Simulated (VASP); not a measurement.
# Ba2PdO3 (Immm) in VASP: single point with PBEsol+U

Aim: the single point of Ba2PdO3 with PBEsol+U.

All numbers are computed with VASP 6.6.1; they aren't measurements. Logs are shortened: lines on timing, memory, paths and dates and some standing lists are left out, and cuts for length are marked.

### 1 Starting point

Symmetry: Immm, No. 71, orthorhombic system. The conventional cell has a = 3.836 Å, b = 4.080 Å, c = 13.335 Å, α = 90.00°, β = 90.00°, γ = 90.00°. Around Ba (site symmetry mm2) lie 7 O at 2.69 to 2.80 Å. Pd (site symmetry mmm) is surrounded by 4 O at 2.03 to 2.04 Å. O (site symmetry mmm) is surrounded by 2 Pd at 2.04 Å. Around O (site symmetry mm2) lie 1 Pd at 2.03 Å.

### 2 Single point, PBEsol+U, collinear spin, typed start

Input file INCAR:

```
SYSTEM = Ba2PdO3
ALGO = Normal ; EDIFF = 1E-6
ENCUT = 520 ; GGA = PS
ISIF = 2 ; ISMEAR = 0
ISPIN = 2 ; LASPH = .True.
LCHARG = .False. ; LDAU = .True.
LDAUJ = 0 0 0 ; LDAUL = -1 2 -1
LDAUPRINT = 1 ; LDAUTYPE = 2
LDAUU = 0 7 0 ; LMAXMIX = 4
LORBIT = 11 ; LREAL = .False.
LWAVE = .False. ; MAGMOM = 0 0 2 0 0 0
NBANDS = 37 ; NELM = 150
PREC = Accurate ; SIGMA = 0.05
```

Input file KPOINTS:

```
k-points
0
Gamma
  7 7 7
  0 0 0
```

Input file POSCAR:

```
Ba2PdO3
1.0
   -1.9181001000      2.0400001100      6.6675003600
    1.9181001000     -2.0400001100      6.6675003600
    1.9181001000      2.0400001100     -6.6675003600
Ba Pd O
2 1 3
Direct
    0.6461000000      0.6461000000      0.0000000000
    0.3539000000      0.3539000000      0.0000000000
    0.0000000000      0.0000000000      0.0000000000
    0.5000000000      0.0000000000      0.5000000000
    0.8481000000      0.8481000000      0.0000000000
    0.1519000000      0.1519000000      0.0000000000
```

Potentials or basis: VASP PAW PBE potentials, release 64 (Ba_sv, Pd, O).

Launch:

```console
$ cat potpaw_PBE.64/Ba_sv/POTCAR potpaw_PBE.64/Pd/POTCAR potpaw_PBE.64/O/POTCAR > POTCAR
$ mpirun -np 1 vasp_std > vasp.out
```

OUTCAR:

```text
SYSTEM = Ba2PdO3
   EDIFF = 1E-6
   ENCUT = 520
   GGA = PS
   ISIF = 2
   ISMEAR = 0
   ISPIN = 2
   LASPH = .True.
   LORBIT = 11
   LREAL = .False.
   NELM = 150
   PREC = Accurate

 ion  position               nearest neighbor table
   1  0.646  0.646  0.000-   5 2.69   4 2.73   4 2.73   6 2.80   6 2.80   6 2.80   6 2.80   3 3.41
                             3 3.41   3 3.41   3 3.41   2 3.90   2 3.94   2 3.94   2 3.94   2 3.94
   2  0.354  0.354  0.000-   6 2.69   4 2.73   4 2.73   5 2.80   5 2.80   5 2.80   5 2.80   3 3.41
                             3 3.41   3 3.41   3 3.41   1 3.90   1 3.94   1 3.94   1 3.94   1 3.94
   3  0.000  0.000  0.000-   5 2.03   6 2.03   4 2.04   4 2.04   1 3.41   1 3.41   1 3.41   1 3.41
                             2 3.41   2 3.41   2 3.41   2 3.41
   4  0.500  0.000  0.500-   3 2.04   3 2.04   1 2.73   1 2.73   2 2.73   2 2.73
   5  0.848  0.848  0.000-   3 2.03   1 2.69   2 2.80   2 2.80   2 2.80   2 2.80
   6  0.152  0.152  0.000-   3 2.03   2 2.69   1 2.80   1 2.80   1 2.80   1 2.80

  LATTYP: Found a body centered orthorhombic cell.
 ALAT       =     3.8362002000
 B/A-ratio  =     1.0635524757
 C/A-ratio  =     3.4760961433

  Lattice vectors:

 A1 = (  -1.9181001000,   2.0400001100,   6.6675003600)
 A2 = (   1.9181001000,  -2.0400001100,   6.6675003600)
 A3 = (   1.9181001000,   2.0400001100,  -6.6675003600)

Analysis of symmetry for initial positions (statically):
=====================================================================
 Subroutine PRICEL returns:
 Original cell was already a primitive cell.

 Routine SETGRP: Setting up the symmetry group for a
 body centered orthorhombic supercell.

 Subroutine GETGRP returns: Found  8 space group operations
 (whereof  8 operations were pure point group operations)
 out of a pool of  8 trial point group operations.

The static configuration has the point symmetry D_2h.

Analysis of symmetry for dynamics (positions and initial velocities):
=====================================================================
 Subroutine PRICEL returns:
 Original cell was already a primitive cell.

 Routine SETGRP: Setting up the symmetry group for a
 body centered orthorhombic supercell.

 Subroutine GETGRP returns: Found  8 space group operations
 (whereof  8 operations were pure point group operations)
 out of a pool of  8 trial point group operations.

The dynamic configuration has the point symmetry D_2h.

Analysis of structural, dynamic, and magnetic symmetry:
=====================================================================
 Subroutine PRICEL returns:
 Original cell was already a primitive cell.

 Routine SETGRP: Setting up the symmetry group for a
 body centered orthorhombic supercell.

 Subroutine GETGRP returns: Found  8 space group operations
 (whereof  8 operations were pure point group operations)
 out of a pool of  8 trial point group operations.

The overall configuration has the point symmetry D_2h.

 Subroutine INISYM returns: Found  8 space group operations
 (whereof  8 operations are pure point group operations),
 and found     1 'primitive' translations

----------------------------------------------------------------------------------------

                                     Primitive cell

  volume of cell :     104.3577

  direct lattice vectors                    reciprocal lattice vectors
    -1.918100100  2.040000110  6.667500360     0.000000000  0.245098026  0.074990622
     1.918100100 -2.040000110  6.667500360     0.260674612  0.000000000  0.074990622
     1.918100100  2.040000110 -6.667500360     0.260674612  0.245098026  0.000000000

  length of vectors
     7.231615967  7.231615967  7.231615967     0.256313550  0.271246838  0.357804829

  position of ions in fractional coordinates (direct lattice)
     0.646100000  0.646100000  0.000000000
     0.353900000  0.353900000  0.000000000
     0.000000000  0.000000000  0.000000000
     0.500000000  0.000000000  0.500000000
     0.848100000  0.848100000  0.000000000
     0.151900000  0.151900000  0.000000000

  ion indices of the primitive-cell ions
   primitive index   ion index
                 1           1
                 2           2
[... 103 lines left out ...]
   U (eV)           for each species LDAUU =   0.0  7.0  0.0
   J (eV)           for each species LDAUJ =   0.0  0.0  0.0
   GGA     = PS    functional components
   LHFCALC =     F    Hartree Fock is set to
   AEXX    =    0.0000 exact exchange contribution
   IVDW    =     0    specifies the selected vdW correction
   LEPSILON=     F    determine dielectric tensor
   LRPA    =     F    only Hartree local field effects (RPA)
 spin polarized calculation
 Gauss-broadening in eV      SIGMA  =   0.05
  energy-cutoff  :      520.00
  volume of cell :      104.36
 maximum number of plane-waves:      2829
 NGX is ok and might be reduce to    54
   NGX = 27   NGY = 27   NGZ = 27

 number of electron      47.9999995 magnetization      -0.0003265

atom =   3  type =  2  l = 2

 onsite density matrix

spin component  1

  1.0150 -0.0000  0.0000  0.0000 -0.0000
 -0.0000  1.0428  0.0000  0.0000 -0.0000
  0.0000  0.0000  0.6376 -0.0000 -0.1724
  0.0000  0.0000 -0.0000  1.0163 -0.0000
 -0.0000 -0.0000 -0.1724 -0.0000  0.8798

spin component  2

  1.0150 -0.0000  0.0000  0.0000 -0.0000
 -0.0000  1.0428  0.0000  0.0000 -0.0000
  0.0000  0.0000  0.6376 -0.0000 -0.1724
  0.0000  0.0000 -0.0000  1.0163 -0.0000
 -0.0000 -0.0000 -0.1724 -0.0000  0.8798

 occupancies and eigenvectors

  o =  0.5480  v =  0.0000 -0.0000 -0.8874 -0.0000 -0.4610  0.0000  0.0000  0.0000  0.0000  0.0000      0.0000  0.0000  0.0000  0.0000  0.0000  0.0000  0.0000  0.0000  0.0000  0.0000
  o =  0.5481  v =  0.0000  0.0000  0.0000  0.0000  0.0000  0.0000  0.0000  0.8874 -0.0000  0.4611      0.0000  0.0000  0.0000  0.0000  0.0000  0.0000  0.0000  0.0000  0.0000  0.0000
  o =  0.9694  v =  0.0000 -0.0000  0.4610  0.0000 -0.8874  0.0000  0.0000  0.0000  0.0000  0.0000      0.0000  0.0000  0.0000  0.0000  0.0000  0.0000  0.0000  0.0000  0.0000  0.0000
  o =  0.9694  v =  0.0000  0.0000  0.0000  0.0000  0.0000  0.0000  0.0000 -0.4611 -0.0000  0.8874      0.0000  0.0000  0.0000  0.0000  0.0000  0.0000  0.0000  0.0000  0.0000  0.0000
  o =  1.0150  v =  0.0000  0.0000  0.0000  0.0000  0.0000  1.0000  0.0000  0.0000  0.0000  0.0000      0.0000  0.0000  0.0000  0.0000  0.0000  0.0000  0.0000  0.0000  0.0000  0.0000
  o =  1.0150  v =  1.0000  0.0000  0.0000  0.0000  0.0000  0.0000  0.0000  0.0000  0.0000  0.0000      0.0000  0.0000  0.0000  0.0000  0.0000  0.0000  0.0000  0.0000  0.0000  0.0000
  o =  1.0163  v =  0.0000  0.0000  0.0000  0.0000  0.0000  0.0000 -0.0000 -0.0000  1.0000  0.0000      0.0000  0.0000  0.0000  0.0000  0.0000  0.0000  0.0000  0.0000  0.0000  0.0000
  o =  1.0163  v =  0.0000 -0.0000  0.0000 -1.0000  0.0000  0.0000  0.0000  0.0000  0.0000  0.0000      0.0000  0.0000  0.0000  0.0000  0.0000  0.0000  0.0000  0.0000  0.0000  0.0000
  o =  1.0428  v =  0.0000  1.0000  0.0000 -0.0000 -0.0000  0.0000  0.0000  0.0000  0.0000  0.0000      0.0000  0.0000  0.0000  0.0000  0.0000  0.0000  0.0000  0.0000  0.0000  0.0000
  o =  1.0428  v =  0.0000  0.0000  0.0000  0.0000  0.0000  0.0000 -1.0000  0.0000 -0.0000 -0.0000      0.0000  0.0000  0.0000  0.0000  0.0000  0.0000  0.0000  0.0000  0.0000  0.0000

 number of electron      47.9999995 magnetization       0.0003806

 Free energy of the ion-electron system (eV)
  ---------------------------------------------------
  ext. energy  EPLUGINS =         0.00000000
  ---------------------------------------------------
  free energy    TOTEN  =       -35.12580670 eV

  energy without entropy =      -35.12580670  energy(sigma->0) =      -35.12580670

 E-fermi :   3.0264     XC(G=0): -10.5930

 val. band max:        2.7790815077   @ k =  -0.4286   0.4286   0.0000
 cond. band min:       3.8437823747   @ k =  -0.4286  -0.4286   0.4286
 fundamental gap:      1.0647008671
 Fermi energy:         3.0263890784

 spin component 1

 k-point     1 :       0.0000    0.0000    0.0000
  band No.  band energies     occupation
      1     -22.8307      1.00000
      2     -22.6032      1.00000
      3     -14.1387      1.00000
      4     -13.1270      1.00000
      5     -12.9242      1.00000
      6      -8.2753      1.00000
[... 1865 lines left out ...]
     35      12.6187      0.00000
     36      12.9732      0.00000

 [... further k-points ...]

 [bands above 36 left out]

------------------------ aborting loop because EDIFF is reached ----------------------------------------

  FORCE on cell =-STRESS in cart. coord.  units (eV):
  Direction    XX          YY          ZZ          XY          YZ          ZX
  --------------------------------------------------------------------------------------
  -------------------------------------------------------------------------------------
  Total       -0.8991204     -2.2995932     -2.1858750      0.0000000      0.0000000      0.0000000
  in kB      -13.8039676    -35.3050712    -33.5591847      0.0000000      0.0000000      0.0000000
  external PRESSURE =     -27.5560745 kB  Pullay stress =       0.0000000 kB

 VOLUME and BASIS-vectors are now :
 -----------------------------------------------------------------------------
  energy-cutoff  :      520.00
  volume of cell :      104.36
      direct lattice vectors                 reciprocal lattice vectors
    -1.918100100  2.040000110  6.667500360     0.000000000  0.245098026  0.074990622
     1.918100100 -2.040000110  6.667500360     0.260674612  0.000000000  0.074990622
     1.918100100  2.040000110 -6.667500360     0.260674612  0.245098026  0.000000000

 POSITION                                       TOTAL-FORCE (eV/Angst)
 -----------------------------------------------------------------------------------
      0.00000      0.00000      8.61574         0.000000      0.000000     -0.174639
      0.00000      0.00000      4.71926         0.000000      0.000000      0.174639
      0.00000      0.00000      0.00000         0.000000     -0.000000     -0.000000
      0.00000      2.04000      0.00000         0.000000     -0.000000     -0.000000
      0.00000      0.00000     11.30941        -0.000000      0.000000      0.120844
      0.00000      0.00000      2.02559         0.000000     -0.000000     -0.120844
 -----------------------------------------------------------------------------------
    total drift:                                0.000000      0.000000     -0.000000

  FREE ENERGIE OF THE ION-ELECTRON SYSTEM (eV)
  ---------------------------------------------------
  free  energy   TOTEN  =       -35.1258067022 eV

  energy  without entropy=      -35.1258067022  energy(sigma->0) =      -35.12580670

 total charge

# of ion       s       p       d       tot
------------------------------------------
    1        2.007   5.609   0.345   7.962
    2        2.007   5.609   0.345   7.962
    3        0.445   0.551   9.108  10.105
    4        1.544   3.401   0.000   4.944
    5        1.554   3.369   0.000   4.923
    6        1.554   3.369   0.000   4.923
--------------------------------------------------
tot          9.112  21.908   9.799  40.819

 magnetization (x)

# of ion       s       p       d       tot
------------------------------------------
    1       -0.000  -0.000   0.000   0.000
    2       -0.000  -0.000   0.000   0.000
    3        0.000   0.000  -0.000  -0.000
    4       -0.000  -0.000   0.000  -0.000
    5       -0.000   0.000   0.000  -0.000
    6       -0.000   0.000   0.000  -0.000
--------------------------------------------------
tot          0.000  -0.000  -0.000  -0.000
```

It took 13 min on 1 thread of Intel Xeon 6975P-C (Granite Rapids), shared host; peak memory 0.75 GiB.

Results:

| Quantity | Value |
| --- | --- |
| Free energy | -35.1258 eV |
| Pressure | -2.8 GPa |
| Largest force | 0.175 eV/Å |
| Band gap on the k mesh | 1.06 eV, indirect (least direct gap 1.21 eV) |
| Net moment | 0.00 μB per cell |
| Valence electrons inside the program's atomic spheres | Ba 7.96; Pd 10.11; O 4.94, 4.92 |

Forces in eV/Å, atoms in the order of the input:
```
Ba   0.000  0.000 -0.175
Ba   0.000  0.000  0.175
Pd   0.000  0.000  0.000
O    0.000  0.000  0.000
O    0.000  0.000  0.121
O    0.000  0.000 -0.121
```

Stress tensor (GPa, compression positive):
```
-1.38  0.00  0.00
 0.00 -3.53  0.00
 0.00  0.00 -3.36
```

Levels at points of the mesh, in eV from the valence-band top:
Spin up:
```tsv
k point	band 21	band 22	band 23	band 24	band 25	band 26	band 27	band 28
(0.00, 0.00, 0.00)	-0.79	-0.54	-0.24	-0.18	1.28	3.11	3.28	4.64
```
Spin down:
```
           k point  band 21  band 22  band 23  band 24  band 25  band 26  band 27  band 28
(0.00, 0.00, 0.00)    -0.79    -0.54    -0.24    -0.18     1.28     3.11     3.28     4.64
```

Eigenvalues of the final occupation matrices:
```
    site  spin  trace               eigenvalues
site 3 d     1   4.59  0.55 0.97 1.01 1.02 1.04
site 3 d     2   4.59  0.55 0.97 1.01 1.02 1.04
```

Caveat: the PAW data sets were made with another functional, which shifts forces and pressure a little; spin-orbit coupling is left out, which moves the levels of the heavy elements; an odd mesh through Γ misses points on the zone boundary, where band edges often lie.
